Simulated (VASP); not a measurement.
A VASP 6.6.1 single-point calculation on H₄BrN

INCAR

```
EDIFF = 1E-7
ENCUT = 520
IBRION = -1
LREAL = .FALSE.
PREC = Accurate
LWAVE = .FALSE.
LASPH = .TRUE.
LCHARG = .FALSE.
ISIF = 2
ISMEAR = -4
NSW = 0
NELM = 100
NBANDS = 17
METAGGA = RTPSS
SIGMA = 0.01
```

KPOINTS

```
KPOINTS created by Atomic Simulation Environment
0
Gamma
6 6 6
0 0 0
```

POSCAR

```
H  Br N
 1.0000000000000000
     3.9857548147381623    0.0000000000000000    0.0000000000000000
     0.0000000000000000    3.9857548147381623    0.0000000000000000
     0.0000000000000000    0.0000000000000000    3.9857548147381623
 H   Br  N
   4   1   1
Cartesian
  0.5961385885066229  0.5961385885066229  0.5961385885066229
  0.5961385885066229  3.3896162262315395  3.3896162262315395
  3.3896162262315395  3.3896162262315395  0.5961385885066229
  3.3896162262315395  0.5961385885066229  3.3896162262315395
  1.9928774073690811  1.9928774073690811  1.9928774073690811
 -0.0000000000000000 -0.0000000000000000  0.0000000000000000
```

The recommended PBE PAW datasets give the neutral cell 16 valence electrons.

Command

```
mpirun -np 1 vasp_std
```

Problem. How does this run end, and what does it give?

Solution. It converged. Results: gap between bands v and c on the k mesh 4.59 eV; least direct gap on the k mesh 4.67 eV; pressure 1.3 GPa; largest force 0.12 eV/Å. Band v is the last that the valence electrons fill when counted band by band, and c is the next.

OSZICAR

```
N       E                     dE             d eps       ncg     rms          rms(c)
DAV:   1     0.106033842404E+03    0.10603E+03   -0.65042E+03   680   0.897E+02
DAV:   2    -0.890333486957E+01   -0.11494E+03   -0.99440E+02  1037   0.246E+02
DAV:   3    -0.201482863942E+02   -0.11245E+02   -0.11082E+02   999   0.782E+01
DAV:   4    -0.205301937999E+02   -0.38191E+00   -0.38138E+00   936   0.195E+01
DAV:   5    -0.205423555708E+02   -0.12162E-01   -0.12156E-01  1031   0.307E+00    0.993E+00
DAV:   6    -0.204395915901E+02    0.10276E+00   -0.10267E+01   691   0.311E+01    0.480E+00
DAV:   7    -0.201509296272E+02    0.28866E+00   -0.10598E+00   912   0.747E+00    0.213E+00
DAV:   8    -0.202343830810E+02   -0.83453E-01   -0.20010E-01   749   0.304E+00    0.140E+00
DAV:   9    -0.202479301161E+02   -0.13547E-01   -0.20945E-02   788   0.113E+00    0.592E-01
DAV:  10    -0.202448071233E+02    0.31230E-02   -0.20677E-02   792   0.104E+00    0.990E-02
DAV:  11    -0.202454880859E+02   -0.68096E-03   -0.17147E-03   777   0.372E-01    0.794E-02
DAV:  12    -0.202456161272E+02   -0.12804E-03   -0.22883E-04   731   0.102E-01    0.215E-02
DAV:  13    -0.202456424547E+02   -0.26328E-04   -0.40526E-05   780   0.490E-02    0.457E-03
DAV:  14    -0.202456453894E+02   -0.29347E-05   -0.46490E-06   799   0.163E-02    0.213E-03
DAV:  15    -0.202456454818E+02   -0.92332E-07   -0.28577E-07   839   0.401E-03
   1 F= -.20245645E+02 E0= -.20245645E+02  d E =0.000000E+00
```

On sound settings PBE gives a gap of 4.27 eV on its mesh and a pressure of 2.5 GPa for the intended cell.

The VASP run behind this (6 atoms in its input) took 69 s of wall time on one MPI rank of Intel Xeon Platinum 8488C. The host was shared, so the time is rough.
